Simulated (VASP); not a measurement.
# ThPb3 (Pm-3m) in VASP: notebook

ThPb3 is run at these levels: PBEsol, LDA, r2SCAN; tasks: single point.

Everything below comes from runs of VASP 6.6.1. Logs are shortened: lines on timing, memory, paths and dates and some standing lists are left out, and cuts for length are marked.

**1. The cell of the first run**

The structure is cubic, space group Pm-3m (No. 221). The conventional cell has a = 4.855 Å, b = 4.855 Å, c = 4.855 Å, α = 90.00°, β = 90.00°, γ = 90.00°. Within 4.5 Å of Th (site symmetry m-3m) lie 12 Pb at 3.43 Å. Pb (site symmetry 4/mmm) has 4 Th at 3.43 Å and 8 Pb at 3.43 Å within 4.5 Å.

**2. Single point, PBEsol**

The input, INCAR:

```
ALGO = Normal
EDIFF = 1E-6
ENCUT = 500
GGA = PS
GGA_COMPAT = F
ISIF = 2
ISMEAR = -1
LASPH = T
LCHARG = F
LMAXMIX = 6
LREAL = F
LWAVE = F
NBANDS = 35
NELM = 200
PREC = Accurate
SIGMA = 0.05
```

The input, KPOINTS:

```
k-points
0
Gamma
  6 6 6
```

The input, POSCAR:

```
ThPb3
1.0
    4.8550000000      0.0000000000      0.0000000000
    0.0000000000      4.8550000000      0.0000000000
    0.0000000000      0.0000000000      4.8550000000
Th Pb
1 3
Direct
    0.0000000000      0.0000000000      0.0000000000
    0.5000000000      0.5000000000      0.0000000000
    0.5000000000      0.0000000000      0.5000000000
    0.0000000000      0.5000000000      0.5000000000
```

Potentials or basis: VASP PAW PBE potentials, release 64 (Th, Pb_d).

On the command line:

```sh
cat potpaw_PBE.64/Th/POTCAR potpaw_PBE.64/Pb_d/POTCAR > POTCAR
mpirun -np 1 vasp_std > vasp.out
```

OUTCAR:

```text
EDIFF = 1E-6
   ENCUT = 500
   GGA = PS
   ISIF = 2
   ISMEAR = -1
   LASPH = T
   LREAL = F
   NELM = 200
   PREC = Accurate

 ion  position               nearest neighbor table
   1  0.000  0.000  0.000-   2 3.43   3 3.43   4 3.43   3 3.43   4 3.43   2 3.43   4 3.43   4 3.43
                             2 3.43   3 3.43   3 3.43   2 3.43
   2  0.500  0.500  0.000-   1 3.43   3 3.43   4 3.43   3 3.43   4 3.43   1 3.43   3 3.43   3 3.43
                             1 3.43   4 3.43   4 3.43   1 3.43
   3  0.500  0.000  0.500-   1 3.43   2 3.43   4 3.43   1 3.43   2 3.43   2 3.43   4 3.43   2 3.43
                             1 3.43   4 3.43   1 3.43   4 3.43
   4  0.000  0.500  0.500-   1 3.43   2 3.43   3 3.43   1 3.43   2 3.43   1 3.43   3 3.43   1 3.43
                             2 3.43   3 3.43   2 3.43   3 3.43

  LATTYP: Found a simple cubic cell.
 ALAT       =     4.8550000000

  Lattice vectors:

 A1 = (   4.8550000000,   0.0000000000,   0.0000000000)
 A2 = (   0.0000000000,   4.8550000000,   0.0000000000)
 A3 = (   0.0000000000,   0.0000000000,   4.8550000000)

Analysis of symmetry for initial positions (statically):
=====================================================================
 Subroutine PRICEL returns:
 Original cell was already a primitive cell.

 Routine SETGRP: Setting up the symmetry group for a
 simple cubic supercell.

 Subroutine GETGRP returns: Found 48 space group operations
 (whereof 48 operations were pure point group operations)
 out of a pool of 48 trial point group operations.

The static configuration has the point symmetry O_h .

Analysis of symmetry for dynamics (positions and initial velocities):
=====================================================================
 Subroutine PRICEL returns:
 Original cell was already a primitive cell.

 Routine SETGRP: Setting up the symmetry group for a
 simple cubic supercell.

 Subroutine GETGRP returns: Found 48 space group operations
 (whereof 48 operations were pure point group operations)
 out of a pool of 48 trial point group operations.

The dynamic configuration has the point symmetry O_h .

 Subroutine INISYM returns: Found 48 space group operations
 (whereof 48 operations are pure point group operations),
 and found     1 'primitive' translations

----------------------------------------------------------------------------------------

                                     Primitive cell

  volume of cell :     114.4373

  direct lattice vectors                    reciprocal lattice vectors
     4.855000000  0.000000000  0.000000000     0.205973223  0.000000000  0.000000000
     0.000000000  4.855000000  0.000000000     0.000000000  0.205973223  0.000000000
     0.000000000  0.000000000  4.855000000     0.000000000  0.000000000  0.205973223

  length of vectors
     4.855000000  4.855000000  4.855000000     0.205973223  0.205973223  0.205973223

  position of ions in fractional coordinates (direct lattice)
     0.000000000  0.000000000  0.000000000
     0.500000000  0.500000000  0.000000000
     0.500000000  0.000000000  0.500000000
     0.000000000  0.500000000  0.500000000

  ion indices of the primitive-cell ions
   primitive index   ion index
                 1           1
                 2           2
                 3           3
                 4           4

----------------------------------------------------------------------------------------

 KPOINTS: k-points

Automatic generation of k-mesh.
 Grid dimensions read from file:
 generate k-points for:    6    6    6

 Generating k-lattice:

  Cartesian coordinates                     Fractional coordinates (reciprocal lattice)
     0.034328871  0.000000000  0.000000000     0.166666667  0.000000000  0.000000000
     0.000000000  0.034328871  0.000000000     0.000000000  0.166666667  0.000000000
     0.000000000  0.000000000  0.034328871     0.000000000  0.000000000  0.166666667

  Length of vectors
     0.034328871  0.034328871  0.034328871

  Shift w.r.t. Gamma in fractional coordinates (k-lattice)
     0.000000000  0.000000000  0.000000000

 Subroutine IBZKPT returns following result:
 ===========================================

 Found     20 irreducible k-points:

 Following reciprocal coordinates:
            Coordinates               Weight
  0.000000  0.000000  0.000000      1.000000
  0.166667  0.000000  0.000000      6.000000
  0.333333  0.000000  0.000000      6.000000
  0.500000  0.000000  0.000000      3.000000
  0.166667  0.166667  0.000000     12.000000
  0.333333  0.166667  0.000000     24.000000
[... 12 lines left out ...]
  0.500000  0.500000  0.333333      6.000000
  0.500000  0.500000  0.500000      1.000000
   k-points           NKPTS =     20   k-points in BZ     NKDIM =     20   number of bands    NBANDS=     35
   number of dos      NEDOS =    301   number of ions     NIONS =      4
   total plane-waves  NPLWV =  46656
   dimension x,y,z NGX =    36 NGY =   36 NGZ =   36
   dimension x,y,z NGXF=    72 NGYF=   72 NGZF=   72
   ions per type =               1   3
   NGX,Y,Z   is equivalent  to a cutoff of  12.33, 12.33, 12.33 a.u.
   NGXF,Y,Z  is equivalent  to a cutoff of  24.65, 24.65, 24.65 a.u.
 SYSTEM =  unknown system
   PREC   = accura    normal or accurate (medium, high low for compatibility)
   ISTART =      0    job   : 0-new  1-cont  2-samecut
   ICHARG =      2    charge: 1-file 2-atom 10-const
   ISPIN  =      1    spin polarized calculation?
   LNONCOLLINEAR =      F non collinear calculations
   LSORBIT =      F    spin-orbit coupling
   LASPH  =      T    aspherical Exc in radial PAW
   ENCUT  =  500.0 eV  36.75 Ry    6.06 a.u.   8.85  8.85  8.85*2*pi/ulx,y,z
   NELM   =    200;   NELMIN=  2; NELMDL= -5     # of ELM steps
   EDIFF  = 0.1E-05   stopping-criterion for ELM
   LREAL  =      F    real-space projection
   EDIFFG = 0.1E-04   stopping-criterion for IOM
   NSW    =      0    number of steps for IOM
   IBRION =     -1    ionic relax: 0-MD 1-quasi-New 2-CG
   NFREE  =      0    steps in history (QN), initial steepest desc. (CG)
   ISIF   =      2    stress and relaxation
   ISYM   =      2    0-nonsym 1-usesym 2-fastsym
   POTIM  = 0.5000    time-step for ionic-motion
   TEBEG  =    0.0;   TEEND  =   0.0 temperature during run
   PSTRESS=    0.0 pullay stress
   NELECT =      54.0000    total number of electrons
   NUPDOWN=      -1.0000    fix difference up-down
   EMIN   =  10.00;   EMAX   =-10.00  energy-range for DOS
   EFERMI =   0.00;   METHOD = LEGACY
   ISMEAR =    -1;   SIGMA  =   0.05  broadening in eV -4-tet -1-fermi 0-gaus
   EFERMI_NEDOS =   21; number of points for ismear=-14 and -15
   IALGO  =     38    algorithm
   IMIX   =      4    mixing-type and parameters
     AMIX     =   0.40;   BMIX     =  1.00
     AMIX_MAG =   1.60;   BMIX_MAG =  1.00
  volume/ion in A,a.u.               =      28.61       193.07
  Fermi-wavevector in a.u.,A,eV,Ry     =   1.274530  2.408513 22.101680  1.624428
  Thomas-Fermi vector in A             =   2.407293
   LORBIT       =      0    0 simple, 1 ext, 2 COOP (PROOUT), +10 PAW based schemes
   GGA     = PS    functional components
   LHFCALC =     F    Hartree Fock is set to
   AEXX    =    0.0000 exact exchange contribution
   IVDW    =     0    specifies the selected vdW correction
   LEPSILON=     F    determine dielectric tensor
   LRPA    =     F    only Hartree local field effects (RPA)
 non-spin polarized calculation
  energy-cutoff  :      500.00
  volume of cell :      114.44
 maximum number of plane-waves:      2945
 NGX is ok and might be reduce to    36
   NGX = 17   NGY = 17   NGZ = 17

 number of electron      54.0000033 magnetization

 Free energy of the ion-electron system (eV)
  ---------------------------------------------------
  ext. energy  EPLUGINS =         0.00000000
  ---------------------------------------------------
  free energy    TOTEN  =       -21.22061003 eV

  energy without entropy =      -21.19322155  energy(sigma->0) =      -21.20691579

 E-fermi :   8.1643     XC(G=0): -10.8799

 val. band max:        8.1240145193   @ k =   0.5000   0.5000   0.0000
 cond. band min:       8.2277000733   @ k =   0.5000   0.5000   0.0000
 fundamental gap:      0.1036855541
 Fermi energy:         8.1642775099

 k-point     1 :       0.0000    0.0000    0.0000
  band No.  band energies     occupation
      1     -31.9923      2.00000
      2      -9.9130      2.00000
      3      -9.9130      2.00000
      4      -9.9130      2.00000
      5      -8.8301      2.00000
      6      -8.8301      2.00000
[... 27 lines left out ...]
     34       9.8644      0.00000
     35      10.0968      0.00000

 k-point     2 :       0.1667    0.0000    0.0000
  band No.  band energies     occupation
      1     -31.9919      2.00000
      2      -9.9772      2.00000
      3      -9.9424      2.00000
      4      -9.9424      2.00000
      5      -8.8244      2.00000
      6      -8.7936      2.00000
[... 27 lines left out ...]
     34       9.9869      0.00000
     35      10.2720      0.00000

 k-point     3 :       0.3333    0.0000    0.0000
  band No.  band energies     occupation
      1     -31.9911      2.00000
      2     -10.0940      2.00000
      3      -9.9961      2.00000
      4      -9.9961      2.00000
      5      -8.8122      2.00000
      6      -8.7158      2.00000
[... 27 lines left out ...]
     34      10.2417      0.00000
     35      10.3015      0.00000

 k-point     4 :       0.5000    0.0000    0.0000
  band No.  band energies     occupation
      1     -31.9907      2.00000
      2     -10.1480      2.00000
      3     -10.0209      2.00000
      4     -10.0209      2.00000
      5      -8.8057      2.00000
      6      -8.6502      2.00000
[... 27 lines left out ...]
     34      10.2788      0.00000
     35      10.2961      0.00000

 k-point     5 :       0.1667    0.1667    0.0000
  band No.  band energies     occupation
      1     -31.9915      2.00000
      2     -10.0233      2.00000
      3      -9.9692      2.00000
      4      -9.9595      2.00000
      5      -8.7957      2.00000
      6      -8.7910      2.00000
[... 486 lines left out ...]
 k-point    18 :       0.5000    0.3333    0.3333
  band No.  band energies     occupation
      1     -31.9890      2.00000
      2     -10.0622      2.00000
      3     -10.0341      2.00000
      4      -9.9996      2.00000
      5      -8.7331      2.00000
      6      -8.7041      2.00000
[... 27 lines left out ...]
     34      10.2272      0.00000
     35      10.7080      0.00000

 k-point    19 :       0.5000    0.5000    0.3333
  band No.  band energies     occupation
      1     -31.9887      2.00000
      2     -10.0211      2.00000
      3     -10.0126      2.00000
      4     -10.0126      2.00000
      5      -8.7163      2.00000
      6      -8.7163      2.00000
[... 27 lines left out ...]
     34      10.1529      0.00000
     35      10.5494      0.00000

 k-point    20 :       0.5000    0.5000    0.5000
  band No.  band energies     occupation
      1     -31.9885      2.00000
      2      -9.9899      2.00000
      3      -9.9899      2.00000
      4      -9.9899      2.00000
      5      -8.7289      2.00000
      6      -8.7289      2.00000
[... 27 lines left out ...]
     34      10.1212      0.00000
     35      10.7121      0.00000

------------------------ aborting loop because EDIFF is reached ----------------------------------------

  FORCE on cell =-STRESS in cart. coord.  units (eV):
  Direction    XX          YY          ZZ          XY          YZ          ZX
  --------------------------------------------------------------------------------------
  -------------------------------------------------------------------------------------
  Total       -0.6468410     -0.6468410     -0.6468410     -0.0000000     -0.0000000      0.0000000
  in kB       -9.0560831     -9.0560831     -9.0560831     -0.0000000     -0.0000000      0.0000000
  external PRESSURE =      -9.0560831 kB  Pullay stress =       0.0000000 kB

 VOLUME and BASIS-vectors are now :
 -----------------------------------------------------------------------------
  energy-cutoff  :      500.00
  volume of cell :      114.44
      direct lattice vectors                 reciprocal lattice vectors
     4.855000000  0.000000000  0.000000000     0.205973223  0.000000000  0.000000000
     0.000000000  4.855000000  0.000000000     0.000000000  0.205973223  0.000000000
     0.000000000  0.000000000  4.855000000     0.000000000  0.000000000  0.205973223

 POSITION                                       TOTAL-FORCE (eV/Angst)
 -----------------------------------------------------------------------------------
      0.00000      0.00000      0.00000         0.000000      0.000000      0.000000
      2.42750      2.42750      0.00000         0.000000      0.000000      0.000000
      2.42750      0.00000      2.42750         0.000000      0.000000      0.000000
      0.00000      2.42750      2.42750         0.000000      0.000000      0.000000
 -----------------------------------------------------------------------------------
    total drift:                                0.000000      0.000000      0.000000

  FREE ENERGIE OF THE ION-ELECTRON SYSTEM (eV)
  ---------------------------------------------------
  free  energy   TOTEN  =       -21.2206100287 eV

  energy  without entropy=      -21.1932215538  energy(sigma->0) =      -21.20691579
```

It took 1.9 min on 1 thread of Intel Xeon Platinum 8259CL at 2.50GHz (Skylake/Cascade Lake), shared host; peak memory 0.24 GiB.

What came out:

```
Free energy            : -21.2206 eV
Pressure               : -0.9 GPa
Band gap on the k mesh : zero (bands 27 and 28 overlap by 1.71 eV)
```

Caveat: the PAW data sets were made with another functional, which shifts forces and pressure a little; spin-orbit coupling is left out, which moves the levels of the heavy elements.

**3. Single point, LDA**

The input, INCAR:

```
  ALGO = Normal
  EDIFF = 1E-6
  ENCUT = 500
  GGA_COMPAT = False
  ISIF = 2
  ISMEAR = -1
  LASPH = True
  LCHARG = True
  LELF = True
  LMAXMIX = 6
  LREAL = False
  LVHAR = True
  LWAVE = False
  NBANDS = 35
  NELM = 200
  PREC = Accurate
  SIGMA = 0.05
```

KPOINTS is that of step 2.

POSCAR is that of step 2.

Potentials or basis: VASP PAW LDA potentials, release 64 (Th, Pb_d).

On the command line:

```sh
cat potpaw_LDA.64/Th/POTCAR potpaw_LDA.64/Pb_d/POTCAR > POTCAR
mpirun -np 1 vasp_std > vasp.out
```

Run time: 1.7 min. Hardware: 1 thread of Intel Xeon Platinum 8259CL at 2.50GHz (Skylake/Cascade Lake), shared host; peak memory 0.22 GiB.

Results (log left out):

```yaml
Free_energy: -22.1835 eV
Pressure: -2.6 GPa
Band_gap_on_the_k_mesh: zero (bands 27 and 28 overlap by 1.62 eV)
```

Levels at points of the mesh, in eV from the Fermi level:
```tsv
k point	band 23	band 24	band 25	band 26	band 27	band 28	band 29	band 30	band 31	band 32
(0.00, 0.00, 0.00)	-2.54	-2.54	-2.54	0.24	0.24	0.24	1.33	1.33	1.43	1.43
(0.50, 0.00, 0.00)	-2.72	-2.72	-2.15	-0.70	-0.23	-0.23	0.60	1.47	1.56	1.77
(0.50, 0.50, 0.00)	-4.51	-1.69	-1.69	-1.10	-0.05	0.06	0.06	1.53	1.53	1.68
(0.50, 0.50, 0.50)	-4.60	-2.64	-2.64	-2.64	1.35	1.35	1.35	1.56	1.57	1.57
```

Caveat: spin-orbit coupling is left out, which moves the levels of the heavy elements.

**4. Single point, r2SCAN**

POSCAR is that of step 3.

The input, INCAR.step1:

```
PREC = Accurate
ENCUT = 800
ISMEAR = -1
SIGMA = 0.05
LREAL = F
LASPH = T
NELM = 200
NBANDS = 35
GGA = PE
ALGO = Normal
EDIFF = 1E-5
LWAVE = T
LCHARG = F
GGA_COMPAT = F
LMAXMIX = 6
```

The input, INCAR.step2:

```
PREC = Accurate
ENCUT = 800
EDIFF = 1E-6
ISMEAR = -1
SIGMA = 0.05
LREAL = F
LASPH = T
NELM = 200
ALGO = Normal
ISIF = 2
LWAVE = F
LCHARG = F
METAGGA = R2SCAN
LMIXTAU = T
NBANDS = 35
ISTART = 1
GGA_COMPAT = F
LMAXMIX = 6
```

The input, KPOINTS:

```
regular mesh
0
Gamma
  6 6 6
```

Potentials or basis: VASP PAW PBE potentials, release 64 (Th, Pb_d).

On the command line:

```sh
cat potpaw_PBE.64/Th/POTCAR potpaw_PBE.64/Pb_d/POTCAR > POTCAR
cp INCAR.step1 INCAR
mpirun -np 1 vasp_std > vasp.out
cp INCAR.step2 INCAR
mpirun -np 1 vasp_std > vasp.out
```

It took 14 min on 1 thread of Intel Xeon Platinum 8259CL at 2.50GHz (Skylake/Cascade Lake), shared host; peak memory 0.46 GiB.

It converged, with:

| Item | Value |
| --- | --- |
| Free energy | -243.6146 eV |
| Pressure | 1.6 GPa |
| Band gap on the k mesh | zero (bands 27 and 28 overlap by 1.88 eV) |

Levels at points of the mesh, in eV from the Fermi level:
```
           k point  band 23  band 24  band 25  band 26  band 27  band 28  band 29  band 30  band 31  band 32
(0.00, 0.00, 0.00)    -2.78    -2.78    -2.78     0.25     0.25     0.25     1.52     1.52     1.52     1.55
(0.50, 0.00, 0.00)    -2.93    -2.93    -2.27    -0.63    -0.32    -0.32     0.72     1.57     1.84     2.02
(0.50, 0.50, 0.00)    -4.80    -1.84    -1.84    -1.06    -0.04     0.04     0.04     1.78     1.78     1.83
(0.50, 0.50, 0.50)    -4.78    -2.95    -2.95    -2.95     1.53     1.53     1.53     1.84     1.84     1.84
```

Caveat: the PAW data sets were made with another functional, which shifts forces and pressure a little; spin-orbit coupling is left out, which moves the levels of the heavy elements.

**5. Summary**

| level | potentials or basis | cutoff (eV) | gap on the mesh (eV) | pressure (GPa) |
| --- | --- | --- | --- | --- |
| PBEsol | VASP PAW PBE potentials, release 64 (Th, Pb_d) | 500 | none | -0.9 |
| LDA | VASP PAW LDA potentials, release 64 (Th, Pb_d) | 500 | none | -2.6 |
| r2SCAN | VASP PAW PBE potentials, release 64 (Th, Pb_d) | 800 | none | 1.6 |

Alike in all rows: task single point; no spin polarisation; cell as given; k mesh 6 × 6 × 6; smearing fermi-dirac 0.05 eV.

Caveats: spin-orbit coupling is left out, which moves the levels of the heavy elements; the PAW data sets were made with another functional, which shifts forces and pressure a little (at least some runs).

Absolute energies hang on the potentials; compare differences alone.

The gap in the log of VASP goes by the Fermi energy; the results here count the filled bands.